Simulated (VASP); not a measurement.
This VASP 6.6.1 run on SrScO3 needs a look.

Contents of run.py:

```python
from ase import Atoms
from ase.calculators.vasp import Vasp
from ase.dft.bandgap import bandgap

atoms = Atoms(
    ['Sr', 'Sc', 'O', 'O', 'O'],
    cell=[[4.211531, -0.009225, -0.053136], [-0.009225, 4.146858, 0.026187], [-0.053136, 0.026187, 4.063589]],
    scaled_positions=[[0.00312387, 0.99886892, 0.99185014], [0.50089526, 0.4958103, 0.5071881], [0.5015135, 0.4998198, 0.00128228], [0.49646277, 0.99612195, 0.50552332], [0.9980046, 0.50937902, 0.49415615]],
    pbc=True,
)
calc = Vasp(
    directory='calc',
    xc='lda',
    pp='LDA',
    setups='gw',
    prec='Accurate',
    encut=600,
    ediff=1e-06,
    ismear=-5,
    sigma=0.05,
    lreal=False,
    lasph=True,
    nelm=96,
    algo='Fast',
    isif=2,
    lwave=False,
    lcharg=False,
    lorbit=11,
    lsorbit=True,
    gga_compat=False,
    lmaxmix=4,
    ldautype=2,
    ldauprint=1,
    ldau_luj={'Sc': {'L': 2, 'U': 3, 'J': 0}},
    kpts=[5, 5, 5],
    gamma=True,
    nbands=18,
)
atoms.calc = calc

print('energy (eV):', atoms.get_potential_energy())
print('free energy (eV):', atoms.get_potential_energy(force_consistent=True))
print('forces (eV/A):')
print(atoms.get_forces())
print('stress (eV/A^3, Voigt):', atoms.get_stress())
print('Fermi level (eV):', calc.get_fermi_level())
gap, top, bottom = bandgap(calc)
print('band gap (eV):', gap, 'from (spin, k, band)', top, 'to', bottom)
```

Potentials or basis: VASP PAW LDA potentials, release 64 (Sr_sv_GW, Sc_sv_GW, O_GW).

Command:

```sh
$ python run.py
```

Output:

```text
Traceback (most recent call last):
  ...
ase.calculators.calculator.CalculationFailed: vasp in <dir> returned an error: 1 stderr is in vasp.out
```

OUTCAR:

```text
ENCUT = 600.000000
   EDIFF = 1.00e-06
[... 157 lines left out ...]
  0.400000 -0.400000  0.000000      1.000000
 -0.200000  0.400000 -0.000000      1.000000
 [... further k-points ...]
```

Among its messages:

```text
The number of bands is not sufficient to hold all electrons. I am sorry, but this calculation does not make sense. If you want to calculate only selected states, you need to set either EFERMI or EREF. EREF specifies around which energy states are supposed to be calculated. I found NBANDS = 18, NELECT = 39. ---->  I REFUSE TO CONTINUE WITH THIS SICK JOB ... BYE!!! <----
```

Problem. Diagnose the run.

Solution. The program refused the input. The input holds a flaw that was put in on purpose: too few bands (NBANDS = 18).

Cost: the LDA+U single point with spin-orbit coupling behind this (5 atoms in its input) lasted 3.1 s of wall time on one MPI rank of Intel Xeon Platinum 8488C (Sapphire Rapids). The host was shared with other jobs.
